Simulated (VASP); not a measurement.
# ScPt (Pm-3m) in VASP: single point with PBEsol

Aim: the single point of ScPt with PBEsol.

Program: VASP 6.6.1. These are calculated values, not measurements. Logs are shortened: lines on timing, memory, paths and dates and some standing lists are left out, and cuts for length are marked.

## Step 1: The cell of the first run

It takes space group Pm-3m (No. 221, cubic). Conventional cell: a = 3.261 Å, b = 3.261 Å, c = 3.261 Å, α = 90.00°, β = 90.00°, γ = 90.00°. Within 3.7 Å of Sc (site symmetry m-3m) lie 8 Pt at 2.82 Å and 6 Sc at 3.26 Å. Pt (site symmetry m-3m) has 8 Sc at 2.82 Å and 6 Pt at 3.26 Å within 3.7 Å.

## Step 2: Single point, PBEsol

INCAR reads:

```
SYSTEM = ScPt
PREC     = Accurate       ! precision mode
ENCUT    = 520            ! plane-wave cutoff, eV
EDIFF    = 1E-6           ! SCF threshold, eV
ISMEAR   = -1             ! smearing method
SIGMA    = 0.1            ! smearing width, eV
LREAL    = .FALSE.        ! projectors in reciprocal space
LASPH    = .TRUE.         ! aspherical terms in the spheres
NELM     = 100            ! most SCF steps
ALGO     = Normal         ! electronic algorithm
ISIF     = 2              ! what is computed and relaxed
LWAVE    = .FALSE.        ! write WAVECAR
LCHARG   = .FALSE.        ! write CHGCAR
GGA      = PS             ! functional
NBANDS   = 18             ! bands
```

KPOINTS reads:

```
Automatic mesh
0
G
  12 12 12
  0 0 0
```

POSCAR reads:

```
ScPt
1.0
    3.2611220051      0.0000000000      0.0000000000
    0.0000000000      3.2611220051      0.0000000000
    0.0000000000      0.0000000000      3.2611220051
Sc Pt
1 1
Direct
    0.5000000000      0.5000000000      0.5000000000
    0.0000000000      0.0000000000      0.0000000000
```

Potentials or basis: VASP PAW PBE potentials, release 64 (Sc_sv, Pt).

The run is started by

```sh
cat potpaw_PBE.64/Sc_sv/POTCAR potpaw_PBE.64/Pt/POTCAR > POTCAR
mpirun -np 1 vasp_std > vasp.out
```

OUTCAR:

```text
SYSTEM = ScPt
   PREC = Accurate
   ENCUT = 520
   EDIFF = 1E-6
   ISMEAR = -1
   LREAL = .FALSE.
   LASPH = .TRUE.
   NELM = 100
   ISIF = 2
   GGA = PS

 ion  position               nearest neighbor table
   1  0.500  0.500  0.500-   2 2.82   2 2.82   2 2.82   2 2.82   2 2.82   2 2.82   2 2.82   2 2.82

   2  0.000  0.000  0.000-   1 2.82   1 2.82   1 2.82   1 2.82   1 2.82   1 2.82   1 2.82   1 2.82

  LATTYP: Found a simple cubic cell.
 ALAT       =     3.2611220051

  Lattice vectors:

 A1 = (   3.2611220051,   0.0000000000,   0.0000000000)
 A2 = (   0.0000000000,   3.2611220051,   0.0000000000)
 A3 = (   0.0000000000,   0.0000000000,   3.2611220051)

Analysis of symmetry for initial positions (statically):
=====================================================================
 Subroutine PRICEL returns:
 Original cell was already a primitive cell.

 Routine SETGRP: Setting up the symmetry group for a
 simple cubic supercell.

 Subroutine GETGRP returns: Found 48 space group operations
 (whereof 48 operations were pure point group operations)
 out of a pool of 48 trial point group operations.

The static configuration has the point symmetry O_h .

Analysis of symmetry for dynamics (positions and initial velocities):
=====================================================================
 Subroutine PRICEL returns:
 Original cell was already a primitive cell.

 Routine SETGRP: Setting up the symmetry group for a
 simple cubic supercell.

 Subroutine GETGRP returns: Found 48 space group operations
 (whereof 48 operations were pure point group operations)
 out of a pool of 48 trial point group operations.

The dynamic configuration has the point symmetry O_h .

 Subroutine INISYM returns: Found 48 space group operations
 (whereof 48 operations are pure point group operations),
 and found     1 'primitive' translations

----------------------------------------------------------------------------------------

                                     Primitive cell

  volume of cell :      34.6818

  direct lattice vectors                    reciprocal lattice vectors
     3.261122005  0.000000000  0.000000000     0.306642928  0.000000000  0.000000000
     0.000000000  3.261122005  0.000000000     0.000000000  0.306642928  0.000000000
     0.000000000  0.000000000  3.261122005     0.000000000  0.000000000  0.306642928

  length of vectors
     3.261122005  3.261122005  3.261122005     0.306642928  0.306642928  0.306642928

  position of ions in fractional coordinates (direct lattice)
     0.500000000  0.500000000  0.500000000
     0.000000000  0.000000000  0.000000000

  ion indices of the primitive-cell ions
   primitive index   ion index
                 1           1
                 2           2

----------------------------------------------------------------------------------------

 KPOINTS: Automatic mesh

Automatic generation of k-mesh.
 Grid dimensions read from file:
 generate k-points for:   12   12   12

 Generating k-lattice:

  Cartesian coordinates                     Fractional coordinates (reciprocal lattice)
     0.025553577  0.000000000  0.000000000     0.083333333  0.000000000  0.000000000
     0.000000000  0.025553577  0.000000000     0.000000000  0.083333333  0.000000000
     0.000000000  0.000000000  0.025553577     0.000000000  0.000000000  0.083333333

  Length of vectors
     0.025553577  0.025553577  0.025553577

  Shift w.r.t. Gamma in fractional coordinates (k-lattice)
     0.000000000  0.000000000  0.000000000

 Subroutine IBZKPT returns following result:
 ===========================================

 Found     84 irreducible k-points:

 Following reciprocal coordinates:
            Coordinates               Weight
  0.000000  0.000000  0.000000      1.000000
  0.083333  0.000000  0.000000      6.000000
  0.166667  0.000000  0.000000      6.000000
  0.250000  0.000000  0.000000      6.000000
  0.333333  0.000000  0.000000      6.000000
  0.416667  0.000000  0.000000      6.000000
[... 16 lines left out ...]
  0.333333  0.333333  0.000000     12.000000
  0.416667  0.333333  0.000000     24.000000
 [... further k-points ...]
   k-points           NKPTS =     84   k-points in BZ     NKDIM =     84   number of bands    NBANDS=     18
   number of dos      NEDOS =    301   number of ions     NIONS =      2
   total plane-waves  NPLWV =  13824
   dimension x,y,z NGX =    24 NGY =   24 NGZ =   24
   dimension x,y,z NGXF=    48 NGYF=   48 NGZF=   48
   ions per type =               1   1
   NGX,Y,Z   is equivalent  to a cutoff of  12.23, 12.23, 12.23 a.u.
   NGXF,Y,Z  is equivalent  to a cutoff of  24.47, 24.47, 24.47 a.u.
 SYSTEM =  ScPt
   PREC   = accura    normal or accurate (medium, high low for compatibility)
   ISTART =      0    job   : 0-new  1-cont  2-samecut
   ICHARG =      2    charge: 1-file 2-atom 10-const
   ISPIN  =      1    spin polarized calculation?
   LNONCOLLINEAR =      F non collinear calculations
   LSORBIT =      F    spin-orbit coupling
   LASPH  =      T    aspherical Exc in radial PAW
   ENCUT  =  520.0 eV  38.22 Ry    6.18 a.u.   6.06  6.06  6.06*2*pi/ulx,y,z
   NELM   =    100;   NELMIN=  2; NELMDL= -5     # of ELM steps
   EDIFF  = 0.1E-05   stopping-criterion for ELM
   LREAL  =      F    real-space projection
   EDIFFG = 0.1E-04   stopping-criterion for IOM
   NSW    =      0    number of steps for IOM
   IBRION =     -1    ionic relax: 0-MD 1-quasi-New 2-CG
   NFREE  =      0    steps in history (QN), initial steepest desc. (CG)
   ISIF   =      2    stress and relaxation
   ISYM   =      2    0-nonsym 1-usesym 2-fastsym
   POTIM  = 0.5000    time-step for ionic-motion
   TEBEG  =    0.0;   TEEND  =   0.0 temperature during run
   PSTRESS=    0.0 pullay stress
   NELECT =      21.0000    total number of electrons
   NUPDOWN=      -1.0000    fix difference up-down
   EMIN   =  10.00;   EMAX   =-10.00  energy-range for DOS
   EFERMI =   0.00;   METHOD = LEGACY
   ISMEAR =    -1;   SIGMA  =   0.10  broadening in eV -4-tet -1-fermi 0-gaus
   EFERMI_NEDOS =   21; number of points for ismear=-14 and -15
   IALGO  =     38    algorithm
   IMIX   =      4    mixing-type and parameters
     AMIX     =   0.40;   BMIX     =  1.00
     AMIX_MAG =   1.60;   BMIX_MAG =  1.00
  volume/ion in A,a.u.               =      17.34       117.02
  Fermi-wavevector in a.u.,A,eV,Ry     =   1.384993  2.617257 26.098768  1.918205
  Thomas-Fermi vector in A             =   2.509445
   LORBIT       =      0    0 simple, 1 ext, 2 COOP (PROOUT), +10 PAW based schemes
   GGA     = PS    functional components
   LHFCALC =     F    Hartree Fock is set to
   AEXX    =    0.0000 exact exchange contribution
   IVDW    =     0    specifies the selected vdW correction
   LEPSILON=     F    determine dielectric tensor
   LRPA    =     F    only Hartree local field effects (RPA)
 non-spin polarized calculation
  energy-cutoff  :      520.00
  volume of cell :       34.68
 maximum number of plane-waves:       968
   NGX = 13   NGY = 13   NGZ = 13

 number of electron      20.9999993 magnetization

 Free energy of the ion-electron system (eV)
  ---------------------------------------------------
  ext. energy  EPLUGINS =         0.00000000
  ---------------------------------------------------
  free energy    TOTEN  =       -15.98893765 eV

  energy without entropy =      -15.94275938  energy(sigma->0) =      -15.96584852

 E-fermi :   7.9636     XC(G=0): -12.1563

 val. band max:        7.9521532739   @ k =   0.4167   0.2500   0.2500
 cond. band min:       7.9702235753   @ k =   0.5000   0.4167   0.0000
 fundamental gap:      0.0180703014
 Fermi energy:         7.9636452125

 k-point     1 :       0.0000    0.0000    0.0000
  band No.  band energies     occupation
      1     -41.5690      2.00000
      2     -20.1897      2.00000
      3     -20.1897      2.00000
      4     -20.1897      2.00000
      5      -0.1967      2.00000
      6       2.7041      2.00000
[... 10 lines left out ...]
     17      15.3140      0.00000
     18      15.3140      0.00000

 k-point     2 :       0.0833    0.0000    0.0000
  band No.  band energies     occupation
      1     -41.5673      2.00000
      2     -20.2070      2.00000
      3     -20.1889      2.00000
      4     -20.1889      2.00000
      5      -0.0677      2.00000
      6       2.7505      2.00000
[... 10 lines left out ...]
     17      15.7470      0.00000
     18      15.7470      0.00000

 k-point     3 :       0.1667    0.0000    0.0000
  band No.  band energies     occupation
      1     -41.5630      2.00000
      2     -20.2541      2.00000
      3     -20.1866      2.00000
      4     -20.1866      2.00000
      5       0.3057      2.00000
      6       2.8835      2.00000
[... 10 lines left out ...]
     17      16.7943      0.00000
     18      16.7943      0.00000

 k-point     4 :       0.2500    0.0000    0.0000
  band No.  band energies     occupation
      1     -41.5570      2.00000
      2     -20.3177      2.00000
      3     -20.1834      2.00000
      4     -20.1834      2.00000
      5       0.8773      2.00000
      6       3.0824      2.00000
[... 10 lines left out ...]
     17      18.1496      0.00000
     18      18.1496      0.00000

 k-point     5 :       0.3333    0.0000    0.0000
  band No.  band energies     occupation
      1     -41.5510      2.00000
      2     -20.3806      2.00000
      3     -20.1803      2.00000
      4     -20.1803      2.00000
      5       1.5461      2.00000
      6       3.3071      2.00000
[... 10 lines left out ...]
     17      19.6535      0.00000
     18      19.6535      0.00000

 k-point     6 :       0.4167    0.0000    0.0000
  band No.  band energies     occupation
      1     -41.5466      2.00000
      2     -20.4262      2.00000
      3     -20.1780      2.00000
      4     -20.1780      2.00000
      5       2.1186      2.00000
      6       3.4940      2.00000
[... 10 lines left out ...]
     17      21.1538      0.00000
     18      21.1539      0.00000

 k-point     7 :       0.5000    0.0000    0.0000
  band No.  band energies     occupation
      1     -41.5450      2.00000
      2     -20.4428      2.00000
      3     -20.1772      2.00000
      4     -20.1772      2.00000
      5       2.3473      2.00000
      6       3.5685      2.00000
[... 10 lines left out ...]
     17      21.7041      0.00000
     18      22.0583      0.00000

 k-point     8 :       0.0833    0.0833    0.0000
  band No.  band energies     occupation
      1     -41.5658      2.00000
      2     -20.2084      2.00000
      3     -20.2036      2.00000
      4     -20.1880      2.00000
      5       0.0589      2.00000
      6       2.8118      2.00000
[... 10 lines left out ...]
     17      15.2922      0.00000
     18      16.1016      0.00000
[... 229 lines left out ...]
     17      15.3653      0.00000
     18      19.3900      0.00000

 k-point    20 :       0.3333    0.2500    0.0000
  band No.  band energies     occupation
      1     -41.5407      2.00000
      2     -20.3607      2.00000
      3     -20.2925      2.00000
      4     -20.1688      2.00000
      5       2.0993      2.00000
      6       3.3621      2.00000
[... 10 lines left out ...]
     17      15.8470      0.00000
     18      20.3490      0.00000

 k-point    21 :       0.4167    0.2500    0.0000
  band No.  band energies     occupation
      1     -41.5367      2.00000
      2     -20.4022      2.00000
      3     -20.2875      2.00000
      4     -20.1652      2.00000
      5       2.4144      2.00000
      6       3.2903      2.00000
[... 10 lines left out ...]
     17      16.5526      0.00000
     18      19.5563      0.00000

 k-point    22 :       0.5000    0.2500    0.0000
  band No.  band energies     occupation
      1     -41.5352      2.00000
      2     -20.4173      2.00000
      3     -20.2855      2.00000
      4     -20.1639      2.00000
      5       2.5424      2.00000
      6       3.2333      2.00000
[... 10 lines left out ...]
     17      16.9265      0.00000
     18      19.0710      0.00000

 k-point    23 :       0.3333    0.3333    0.0000
  band No.  band energies     occupation
      1     -41.5355      2.00000
      2     -20.3564      2.00000
      3     -20.3423      2.00000
      4     -20.1631      2.00000
      5       2.2958      2.00000
      6       3.1739      2.00000
[... 10 lines left out ...]
     17      15.3565      0.00000
     18      19.3951      0.00000

 k-point    24 :       0.4167    0.3333    0.0000
  band No.  band energies     occupation
      1     -41.5318      2.00000
      2     -20.3901      2.00000
      3     -20.3413      2.00000
      4     -20.1588      2.00000
      5       2.4268      2.00000
      6       2.9887      2.00000
[... 10 lines left out ...]
     17      15.5291      0.00000
     18      18.4489      0.00000

 [... further k-points ...]
[... 5 lines left out ...]
  --------------------------------------------------------------------------------------
  -------------------------------------------------------------------------------------
  Total        0.0268631      0.0268631      0.0268631     -0.0000000      0.0000000      0.0000000
  in kB        1.2409811      1.2409811      1.2409811     -0.0000000      0.0000000      0.0000000
  external PRESSURE =       1.2409811 kB  Pullay stress =       0.0000000 kB

 VOLUME and BASIS-vectors are now :
 -----------------------------------------------------------------------------
  energy-cutoff  :      520.00
  volume of cell :       34.68
      direct lattice vectors                 reciprocal lattice vectors
     3.261122005  0.000000000  0.000000000     0.306642928  0.000000000  0.000000000
     0.000000000  3.261122005  0.000000000     0.000000000  0.306642928  0.000000000
     0.000000000  0.000000000  3.261122005     0.000000000  0.000000000  0.306642928

 POSITION                                       TOTAL-FORCE (eV/Angst)
 -----------------------------------------------------------------------------------
      1.63056      1.63056      1.63056         0.000000      0.000000      0.000000
      0.00000      0.00000      0.00000         0.000000      0.000000      0.000000
 -----------------------------------------------------------------------------------
    total drift:                                0.000000      0.000000     -0.000000

  FREE ENERGIE OF THE ION-ELECTRON SYSTEM (eV)
  ---------------------------------------------------
  free  energy   TOTEN  =       -15.9889376476 eV

  energy  without entropy=      -15.9427593828  energy(sigma->0) =      -15.96584852
```

It took 33 s on 1 thread of AMD EPYC 7R13 (Zen 3), shared host; peak memory 0.15 GiB.

Results:

```
Free energy : -15.9889 eV
Pressure    : 0.1 GPa
```

Caveat: the PAW data sets were made with another functional, which shifts forces and pressure a little; spin-orbit coupling is left out, which moves the levels of the heavy elements.
